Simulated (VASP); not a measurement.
# Shielding tensors and field gradients of CaO (Lime), part 3 of 3

Aim: NMR shielding tensors and field gradients of CaO (Lime). The cell is of the rock-salt type, one of the forms listed for this formula. The start is a cell from a database of measured crystal structures.

VASP 6.6.1, plane waves and PAW; the level of theory is named at each step.

So far. Step 2 (Ground state): The cell has a gap of 3.73 eV on this mesh.

## Step 4: Another functional

This step: chemical shifts by linear response (GIPAW), LDA; plane waves and PAW (Ca_sv, O) (VASP 6.6.1).

The functional is changed, to see how much the shieldings depend on it.

Contents of INCAR:

```
SYSTEM = CaO
PREC = Accurate
ENCUT = 560
EDIFF = 1E-09
NELM = 100
ISMEAR = 0
SIGMA = 0.01
LREAL = .FALSE.
ALGO = Normal
GGA = CA
NBANDS = 14
LWAVE = .FALSE.
LCHARG = .FALSE.
KPAR = 2
LCHIMAG = .TRUE.
LEFG = .TRUE.
DQ = 0.001
ICHIBARE = 1
LNMR_SYM_RED = .TRUE.
```

Contents of POSCAR:

```
CaO
1.0
    0.0000000000      2.4065000000      2.4065000000
    2.4065000000      0.0000000000      2.4065000000
    2.4065000000      2.4065000000      0.0000000000
Ca O
1 1
Direct
    0.0000000000      0.0000000000      0.0000000000
    0.5000000000      0.5000000000      0.5000000000
```

Contents of KPOINTS:

```
Automatic mesh
0
Gamma
7 7 7
0 0 0
```

Potentials, in the order of the species: Ca_sv and O (PBE family, release 64).

Launch:

```
$ mpirun -np 2 vasp_std
```

The log of the run:

```text
[banner, memory and clock lines left out]
running    2 mpi-ranks, on    1 nodes
 distrk:  each k-point on    1 cores,    2 groups
 distr:  one band on    1 cores,    1 groups

 POSCAR found type information on POSCAR CaO
 POSCAR found :  2 types and       2 ions
|                                                                             |
|               ----> ADVICE to this user running VASP <----                  |
|                                                                             |
|     You enforced a specific xc type in the INCAR file but a different       |
|     [... a line on the potential file left out ...]
|     I HOPE YOU KNOW WHAT YOU ARE DOING!                                     |
|                                                                             |

 LDA part: xc-table for (Slater(with rela. corr.)+CA(PZ))
 , standard interpolation
 POSCAR, INCAR and KPOINTS ok, starting setup
 FFT: planning ... GRIDC
 FFT: planning ... GRID_SOFT
 FFT: planning ... GRID
 WAVECAR not read
 entering main loop
       N       E                     dE             d eps       ncg     rms          rms(c)
DAV:   1     0.125770213665E+03    0.12577E+03   -0.89172E+03   560   0.123E+03
DAV:   2    -0.100333098025E+02   -0.13580E+03   -0.12667E+03   710   0.309E+02
DAV:   3    -0.156664460830E+02   -0.56331E+01   -0.55971E+01   620   0.654E+01
DAV:   4    -0.158368751895E+02   -0.17043E+00   -0.17025E+00   846   0.968E+00
DAV:   5    -0.158380857244E+02   -0.12105E-02   -0.12101E-02   632   0.983E-01    0.810E+00
DAV:   6    -0.144069438136E+02    0.14311E+01   -0.51227E+00   584   0.226E+01    0.372E+00
DAV:   7    -0.143072629488E+02    0.99681E-01   -0.50809E-01   700   0.719E+00    0.175E+00
DAV:   8    -0.142757312844E+02    0.31532E-01   -0.78082E-02   644   0.293E+00    0.280E-01
DAV:   9    -0.142753862633E+02    0.34502E-03   -0.70570E-03   770   0.577E-01    0.113E-01
DAV:  10    -0.142756204555E+02   -0.23419E-03   -0.71647E-04   654   0.375E-01    0.913E-02
DAV:  11    -0.142755287289E+02    0.91727E-04   -0.10076E-04   632   0.153E-01    0.128E-02
DAV:  12    -0.142755272125E+02    0.15164E-05   -0.17639E-05   776   0.527E-02    0.687E-03
DAV:  13    -0.142755269017E+02    0.31080E-06   -0.12686E-06   566   0.131E-02    0.203E-03
DAV:  14    -0.142755268475E+02    0.54161E-07   -0.19969E-07   898   0.411E-03    0.249E-04
DAV:  15    -0.142755268469E+02    0.57389E-09   -0.59063E-09   572   0.814E-04
ion   1
     0.0000000    -0.0000000    -0.0000000     0.0000000    -0.0000000    -0.0000000
     0.0000398    -0.0000000    -0.0000000     0.0000000    -0.0000000    -0.0000000
     0.0000548    -0.0000000    -0.0000000     0.0000000    -0.0000000    -0.0000000
     0.0000754    -0.0000000    -0.0000000     0.0000000    -0.0000000    -0.0000000
     0.0001039    -0.0000000    -0.0000000     0.0000000    -0.0000000    -0.0000000

     0.0000000     0.0000000    -0.0000000    -0.0000000    -0.0000000    -0.0000000
     0.0000398     0.0000000    -0.0000000    -0.0000000    -0.0000000    -0.0000000
     0.0000548     0.0000000    -0.0000000    -0.0000000    -0.0000000    -0.0000000
     0.0000754     0.0000000    -0.0000000    -0.0000000    -0.0000000    -0.0000000
     0.0001039     0.0000000    -0.0000000    -0.0000000    -0.0000000    -0.0000000

ion   2
     0.0000000     0.0000000    -0.0000000     0.0000000     0.0000000    -0.0000000
     0.0000293     0.0000000    -0.0000000     0.0000000     0.0000000    -0.0000000
     0.0000403     0.0000000    -0.0000000     0.0000000     0.0000000    -0.0000000
     0.0000555     0.0000000    -0.0000000     0.0000000     0.0000000    -0.0000000
     0.0000765     0.0000000    -0.0000000     0.0000000     0.0000000    -0.0000000

     0.0000000     0.0000000    -0.0000000     0.0000000     0.0000000    -0.0000000
     0.0000293     0.0000000    -0.0000000     0.0000000     0.0000000    -0.0000000
     0.0000403     0.0000000    -0.0000000     0.0000000     0.0000000    -0.0000000
     0.0000555     0.0000000    -0.0000000     0.0000000     0.0000000    -0.0000000
     0.0000765     0.0000000    -0.0000000     0.0000000     0.0000000    -0.0000000

   1 F= -.14275527E+02 E0= -.14275527E+02  d E =-.461041E-42
DAV:   1    -0.190078358651E+03   -0.19008E+03    0.00000E+00     0   0.000E+00
DAV:   2    -0.190078358651E+03    0.00000E+00    0.00000E+00     0   0.000E+00
BDIR= 1  IDIR= 2  IQ= -1
DAV:   1    -0.380139370958E+03   -0.38014E+03   -0.76916E-03   620   0.107E+00
DAV:   2    -0.380139412732E+03   -0.41773E-04   -0.41773E-04   614   0.175E-01
DAV:   3    -0.380139412912E+03   -0.18000E-06   -0.18000E-06   824   0.108E-02
DAV:   4    -0.380139412912E+03   -0.60572E-09   -0.56992E-09   614   0.591E-04
       N       E                     dE             d eps       ncg     rms
RMM:   1    -0.495454685032E+02   -0.49545E+02   -0.10750E+02   915   0.991E+01
RMM:   2    -0.519943839986E+02   -0.24489E+01   -0.80322E+00  1154   0.125E+01
RMM:   3    -0.522092567726E+02   -0.21487E+00   -0.58721E-01  1218   0.320E+00
RMM:   4    -0.522208945788E+02   -0.11638E-01   -0.35363E-02  1219   0.598E-01
RMM:   5    -0.522214471308E+02   -0.55255E-03   -0.16249E-03  1251   0.109E-01
RMM:   6    -0.522214826776E+02   -0.35547E-04   -0.11727E-04  1216   0.208E-02
RMM:   7    -0.522214856777E+02   -0.30001E-05   -0.96112E-06  1218   0.436E-03
RMM:   8    -0.522214859252E+02   -0.24750E-06   -0.81060E-07  1121   0.987E-04
RMM:   9    -0.522214859493E+02   -0.24099E-07   -0.25467E-08   905   0.213E-04
RMM:  10    -0.522214859498E+02   -0.49452E-09   -0.75005E-10   780   0.739E-05
BDIR= 1  IDIR= 2  IQ=  0
DAV:   1    -0.380156515660E+03   -0.38016E+03   -0.11769E-09   390   0.291E-04
DAV:   2    -0.380156515660E+03   -0.56559E-10   -0.44151E-11   286   0.545E-05
       N       E                     dE             d eps       ncg     rms
RMM:   1    -0.495680469631E+02   -0.49568E+02   -0.10761E+02   914   0.991E+01
RMM:   2    -0.520236377477E+02   -0.24556E+01   -0.80536E+00  1154   0.125E+01
RMM:   3    -0.522386416024E+02   -0.21500E+00   -0.58638E-01  1203   0.320E+00
RMM:   4    -0.522502451529E+02   -0.11604E-01   -0.35223E-02  1195   0.598E-01
RMM:   5    -0.522507928072E+02   -0.54765E-03   -0.16187E-03  1217   0.109E-01
RMM:   6    -0.522508270199E+02   -0.34213E-04   -0.11335E-04  1186   0.206E-02
RMM:   7    -0.522508299193E+02   -0.28994E-05   -0.90492E-06  1142   0.427E-03
RMM:   8    -0.522508301463E+02   -0.22699E-06   -0.77973E-07  1029   0.959E-04
RMM:   9    -0.522508301685E+02   -0.22176E-07   -0.19699E-08   825   0.203E-04
RMM:  10    -0.522508301690E+02   -0.54178E-09   -0.70277E-10   718   0.716E-05
BDIR= 1  IDIR= 2  IQ=  1
[...]
RLQ:   8    -0.169657871295E+01   -0.77744E-08   -0.10193E-08   784   0.222E-04
RLQ:   9    -0.169657871346E+01   -0.50681E-09   -0.24271E-09   713   0.859E-05
BDIR= 3  IDIR= 1  IQ= -1
DAV:   1    -0.380168311367E+03   -0.38017E+03   -0.77379E-03   626   0.106E+00
DAV:   2    -0.380168353575E+03   -0.42208E-04   -0.42208E-04   602   0.170E-01
DAV:   3    -0.380168353775E+03   -0.19983E-06   -0.19980E-06   832   0.103E-02
DAV:   4    -0.380168353776E+03   -0.75147E-09   -0.79001E-09   594   0.579E-04
       N       E                     dE             d eps       ncg     rms
RMM:   1    -0.483230481344E+02   -0.48323E+02   -0.10632E+02   971   0.100E+02
RMM:   2    -0.508428175393E+02   -0.25198E+01   -0.87664E+00  1164   0.129E+01
RMM:   3    -0.510795899641E+02   -0.23677E+00   -0.81014E-01  1256   0.375E+00
RMM:   4    -0.510939197043E+02   -0.14330E-01   -0.40898E-02  1217   0.720E-01
RMM:   5    -0.510948565751E+02   -0.93687E-03   -0.25727E-03  1280   0.167E-01
RMM:   6    -0.510949226224E+02   -0.66047E-04   -0.23980E-04  1228   0.323E-02
RMM:   7    -0.510949277713E+02   -0.51488E-05   -0.13049E-05  1231   0.716E-03
RMM:   8    -0.510949282400E+02   -0.46870E-06   -0.16142E-06  1164   0.179E-03
RMM:   9    -0.510949282787E+02   -0.38795E-07   -0.91011E-08   982   0.380E-04
RMM:  10    -0.510949282811E+02   -0.23817E-08   -0.71147E-09   839   0.110E-04
RMM:  11    -0.510949282814E+02   -0.22658E-09   -0.10887E-09   720   0.524E-05
BDIR= 3  IDIR= 1  IQ=  0
DAV:   1    -0.380156515660E+03   -0.38016E+03   -0.11786E-09   398   0.291E-04
DAV:   2    -0.380156515660E+03   -0.12506E-10   -0.42320E-11   286   0.532E-05
       N       E                     dE             d eps       ncg     rms
RMM:   1    -0.483264875625E+02   -0.48326E+02   -0.10635E+02   971   0.100E+02
RMM:   2    -0.508521783773E+02   -0.25257E+01   -0.87947E+00  1164   0.129E+01
RMM:   3    -0.510896727107E+02   -0.23749E+00   -0.81204E-01  1241   0.375E+00
RMM:   4    -0.511040663400E+02   -0.14394E-01   -0.41107E-02  1198   0.720E-01
RMM:   5    -0.511050112838E+02   -0.94494E-03   -0.26054E-03  1255   0.167E-01
RMM:   6    -0.511050762520E+02   -0.64968E-04   -0.23894E-04  1190   0.323E-02
RMM:   7    -0.511050814570E+02   -0.52050E-05   -0.12025E-05  1175   0.716E-03
RMM:   8    -0.511050818490E+02   -0.39203E-06   -0.15551E-06  1102   0.179E-03
RMM:   9    -0.511050818839E+02   -0.34881E-07   -0.38527E-08   925   0.376E-04
RMM:  10    -0.511050818851E+02   -0.12626E-08   -0.38159E-09   800   0.108E-04
RMM:  11    -0.511050818852E+02   -0.81471E-10   -0.20384E-10   676   0.510E-05
BDIR= 3  IDIR= 1  IQ=  1
DAV:   1    -0.380144889610E+03   -0.38014E+03   -0.77407E-03   632   0.106E+00
DAV:   2    -0.380144931763E+03   -0.42153E-04   -0.42153E-04   596   0.170E-01
DAV:   3    -0.380144931962E+03   -0.19894E-06   -0.19895E-06   838   0.103E-02
DAV:   4    -0.380144931963E+03   -0.76716E-09   -0.74865E-09   596   0.566E-04
       N       E                     dE             d eps       ncg     rms
RMM:   1    -0.483299518896E+02   -0.48330E+02   -0.10637E+02   973   0.100E+02
RMM:   2    -0.508622579434E+02   -0.25323E+01   -0.88330E+00  1165   0.130E+01
RMM:   3    -0.510992416569E+02   -0.23698E+00   -0.80844E-01  1255   0.373E+00
RMM:   4    -0.511136655592E+02   -0.14424E-01   -0.41521E-02  1223   0.721E-01
RMM:   5    -0.511146071920E+02   -0.94163E-03   -0.25890E-03  1278   0.166E-01
RMM:   6    -0.511146744169E+02   -0.67225E-04   -0.24762E-04  1230   0.328E-02
RMM:   7    -0.511146797671E+02   -0.53502E-05   -0.13472E-05  1229   0.726E-03
RMM:   8    -0.511146802531E+02   -0.48600E-06   -0.16876E-06  1167   0.181E-03
RMM:   9    -0.511146802938E+02   -0.40744E-07   -0.91697E-08   983   0.382E-04
RMM:  10    -0.511146802962E+02   -0.24058E-08   -0.71940E-09   837   0.109E-04
RMM:  11    -0.511146802965E+02   -0.22762E-09   -0.10914E-09   721   0.511E-05
BDIR= 3  IDIR= 2  IQ= -1
DAV:   1    -0.380139370958E+03   -0.38014E+03   -0.76916E-03   620   0.107E+00
DAV:   2    -0.380139412732E+03   -0.41773E-04   -0.41773E-04   614   0.175E-01
DAV:   3    -0.380139412912E+03   -0.17996E-06   -0.18000E-06   824   0.108E-02
DAV:   4    -0.380139412912E+03   -0.65688E-09   -0.56995E-09   614   0.591E-04
       N       E                     dE             d eps       ncg     rms
RMM:   1    -0.531511672923E+02   -0.53151E+02   -0.12180E+02   932   0.101E+02
RMM:   2    -0.565121462816E+02   -0.33610E+01   -0.12109E+01  1154   0.141E+01
RMM:   3    -0.567885386516E+02   -0.27639E+00   -0.76666E-01  1243   0.371E+00
RMM:   4    -0.568041781295E+02   -0.15639E-01   -0.48772E-02  1215   0.749E-01
RMM:   5    -0.568051646266E+02   -0.98650E-03   -0.22127E-03  1250   0.165E-01
RMM:   6    -0.568052323349E+02   -0.67708E-04   -0.26546E-04  1221   0.356E-02
RMM:   7    -0.568052375784E+02   -0.52434E-05   -0.10013E-05  1196   0.729E-03
RMM:   8    -0.568052378265E+02   -0.24812E-06   -0.91237E-07  1143   0.186E-03
RMM:   9    -0.568052378449E+02   -0.18367E-07   -0.30413E-08   969   0.388E-04
RMM:  10    -0.568052378458E+02   -0.94700E-09   -0.28770E-09   839   0.114E-04
BDIR= 3  IDIR= 2  IQ=  0
DAV:   1    -0.380156515660E+03   -0.38016E+03   -0.11770E-09   390   0.291E-04
DAV:   2    -0.380156515660E+03    0.44338E-11   -0.43957E-11   286   0.545E-05
       N       E                     dE             d eps       ncg     rms
RMM:   1    -0.531320138011E+02   -0.53132E+02   -0.12169E+02   930   0.101E+02
RMM:   2    -0.564772243529E+02   -0.33452E+01   -0.12029E+01  1153   0.141E+01
RMM:   3    -0.567535469777E+02   -0.27632E+00   -0.76987E-01  1227   0.372E+00
RMM:   4    -0.567691212035E+02   -0.15574E-01   -0.48248E-02  1192   0.747E-01
RMM:   5    -0.567701050309E+02   -0.98383E-03   -0.22188E-03  1229   0.165E-01
RMM:   6    -0.567701714971E+02   -0.66466E-04   -0.25558E-04  1183   0.352E-02
RMM:   7    -0.567701765642E+02   -0.50671E-05   -0.97566E-06  1145   0.719E-03
RMM:   8    -0.567701768045E+02   -0.24033E-06   -0.88594E-07  1075   0.184E-03
RMM:   9    -0.567701768224E+02   -0.17917E-07   -0.29178E-08   906   0.383E-04
RMM:  10    -0.567701768233E+02   -0.92302E-09   -0.27691E-09   795   0.114E-04
BDIR= 3  IDIR= 2  IQ=  1
DAV:   1    -0.380173410423E+03   -0.38017E+03   -0.76894E-03   614   0.107E+00
DAV:   2    -0.380173452209E+03   -0.41787E-04   -0.41787E-04   620   0.175E-01
DAV:   3    -0.380173452387E+03   -0.17775E-06   -0.17770E-06   818   0.108E-02
DAV:   4    -0.380173452388E+03   -0.58839E-09   -0.57305E-09   612   0.596E-04
       N       E                     dE             d eps       ncg     rms
RMM:   1    -0.531128392887E+02   -0.53113E+02   -0.12157E+02   930   0.101E+02
RMM:   2    -0.564430488210E+02   -0.33302E+01   -0.11959E+01  1154   0.141E+01
RMM:   3    -0.567180774283E+02   -0.27503E+00   -0.76756E-01  1242   0.372E+00
RMM:   4    -0.567335512609E+02   -0.15474E-01   -0.47917E-02  1207   0.746E-01
RMM:   5    -0.567345249385E+02   -0.97368E-03   -0.21982E-03  1253   0.165E-01
RMM:   6    -0.567345907052E+02   -0.65767E-04   -0.25391E-04  1222   0.350E-02
RMM:   7    -0.567345956873E+02   -0.49821E-05   -0.96310E-06  1196   0.717E-03
RMM:   8    -0.567345959263E+02   -0.23902E-06   -0.87864E-07  1139   0.184E-03
RMM:   9    -0.567345959438E+02   -0.17560E-07   -0.29321E-08   969   0.383E-04
RMM:  10    -0.567345959448E+02   -0.91753E-09   -0.27440E-09   837   0.114E-04
       N       E                     dE             d eps       ncg     rms
RLQ:   1    -0.165120022513E+01   -0.16512E+01   -0.19250E+01   883   0.333E+01
RLQ:   2    -0.171372450830E+01   -0.62524E-01   -0.19308E-01   995   0.133E+00
RLQ:   3    -0.171753100073E+01   -0.38065E-02   -0.86342E-03   993   0.220E-01
RLQ:   4    -0.171773263417E+01   -0.20163E-03   -0.55880E-04  1003   0.492E-02
RLQ:   5    -0.171774857003E+01   -0.15936E-04   -0.48941E-05   941   0.129E-02
RLQ:   6    -0.171774962238E+01   -0.10524E-05   -0.21470E-06   785   0.277E-03
RLQ:   7    -0.171774968207E+01   -0.59685E-07   -0.22538E-07   720   0.686E-04
RLQ:   8    -0.171774968516E+01   -0.30910E-08   -0.78205E-09   601   0.167E-04
RLQ:   9    -0.171774968534E+01   -0.18333E-09   -0.64658E-10   553   0.637E-05
```

Wall time 69 s (2 MPI ranks of Intel Xeon 6975P-C (Granite Rapids), shared host); peak memory 0.34 GiB.

From OUTCAR (step 4):

```text
The static configuration has the point symmetry O_h .

 Found     20 irreducible k-points:

   NELECT =      16.0000    total number of electrons

  Total       -1.1613122     -1.1613122     -1.1613122     -0.0000000     -0.0000000      0.0000000
  in kB      -66.7531854    -66.7531854    -66.7531854     -0.0000000     -0.0000000      0.0000000
  external PRESSURE =     -66.7531854 kB  Pullay stress =       0.0000000 kB

  ORBITAL MAGNETIC SUSCEPTIBILITY, excluding core contribution
 -------------------------------------------------------------
  Approximate magnetic susceptibility, pGv (10^-6 cm^3/mole)
     1        -15.667297         -0.000000          0.000000
     2          0.000000        -15.667297         -0.000000
     3          0.000000         -0.000000        -15.667297
 -------------------------------------------------------------
  Approximate magnetic susceptibility, vGv (10^-6 cm^3/mole)
     1        -13.008410          0.000000         -0.000000
     2          0.000000        -13.008410          0.000000
     3          0.000000         -0.000000        -13.008410

  BDIR labels direction of applied magnetic field (i.e. B0)
  For BDIR==1, B0 along x-axis, etc.
  Induced field listed along cartesian directions for each BDIR
 ------------------------------------------------------------------------------------------
                 EXCLUDING G=0 CONTRIBUTION              INCLUDING G=0 CONTRIBUTION
 ------------------------------------------------------------------------------------------
  ion  BDIR            X           Y           Z                X           Y           Z
          (   iso_shield        span        skew ) (   iso_shield        span        skew )
 ------------------------------------------------------------------------------------------
    1     1     926.7875      0.0000     -0.0000         935.0936      0.0000     -0.0000
          2       0.0000    926.7875      0.0000           0.0000    935.0936      0.0000
          3       0.0000     -0.0000    926.7875           0.0000     -0.0000    935.0936
          (     926.7875      0.0000      0.0000 ) (     935.0936      0.0000      0.0000 )

    2     1    -185.8346      0.0000     -0.0000        -177.5285      0.0000     -0.0000
          2      -0.0000   -185.8346     -0.0000          -0.0000   -177.5285     -0.0000
          3       0.0000      0.0000   -185.8346           0.0000      0.0000   -177.5285
          (    -185.8346      0.0000      0.0000 ) (    -177.5285      0.0000      0.0000 )
 ------------------------------------------------------------------------------------------

[... 11 parts as in an earlier step ...]

[... 1 further part left out ...]
```

The PAW data sets were made with PBE, though LDA sets exist; this is a small mismatch.

This step gave:

```
free energy (TOTEN)            : -14.28 eV
Fermi energy                   : 2.014 eV
pressure                       : -6.675 GPa
gap on the k-mesh              : 3.553 eV
least direct gap on the k-mesh : 3.931 eV
```

Valence and core; the G = 0 term is that of a spherical sample. NMR shielding, by row:

```tsv
atom	isotropic shielding (ppm)	span (ppm)	skew	isotropic shielding without the G = 0 term (ppm)
Ca1	935.1	0	-	926.8
O2	-177.5	0	-	-185.8
```

Electric field gradients, by row:

```tsv
atom	Vxx (V/Å²)	Vyy (V/Å²)	Vzz (V/Å²)	asymmetry
Ca1	0	0	0.001	-
O2	0.001	0.001	-0.002	-
```

Against the first run the largest change is -31.0 ppm, on O2.

## Step 5: Summary

This step: chemical shifts by linear response (GIPAW), PBE, LDA; plane waves and PAW (VASP 6.6.1).

No new run; the numbers come from the runs before.

Isotropic shieldings. Cost is wall time times ranks on a shared host. Shieldings by setting:

```tsv
run	ENCUT (eV)	k mesh	Ca1 a (ppm)	O2 b (ppm)	cost (core minutes)
first run	560	7x7x7	957.8	-146.5	2.27
another functional	560	7x7x7	935.1	-177.5	2.3
```

## Step 6: What came out

- Ca, isotropic shielding: 957.8 ppm
- O, isotropic shielding: -146.5 ppm

At PBE the isotropic shieldings are Ca 957.8 ppm; O -146.5 ppm. In the first run all tensors are isotropic to 0.5 ppm, as the cubic site symmetry asks. In the undistorted cell the field gradients vanish by symmetry; what its table shows is numerical noise. Against the first shielding run, the one with another functional moves the shieldings by at most 31 ppm. Shifts were not obtained, since a shift is the shielding of a reference compound, computed alike, less these values. The G = 0 term is the part set by the sample's shape, taken here for a sphere. Semilocal functionals put the empty Ca 3d states too low, a known bias of shieldings near Ca. No finer mesh was run. The cell is of the rock-salt type, one of the forms listed for this formula.

[Lines on the potential files, build, host, timing and source positions are cut from VASP's logs without a mark.]

[Logs are printed without paths, hosts, clocks, repeated set-up lines and the standing remarks that a program may print on its own settings, such as how far it seeks lower states.]

[Hosts, paths, dates, database ids (printed as entryN), source tags and the programs' standing remarks are cut or masked in the printed files.]
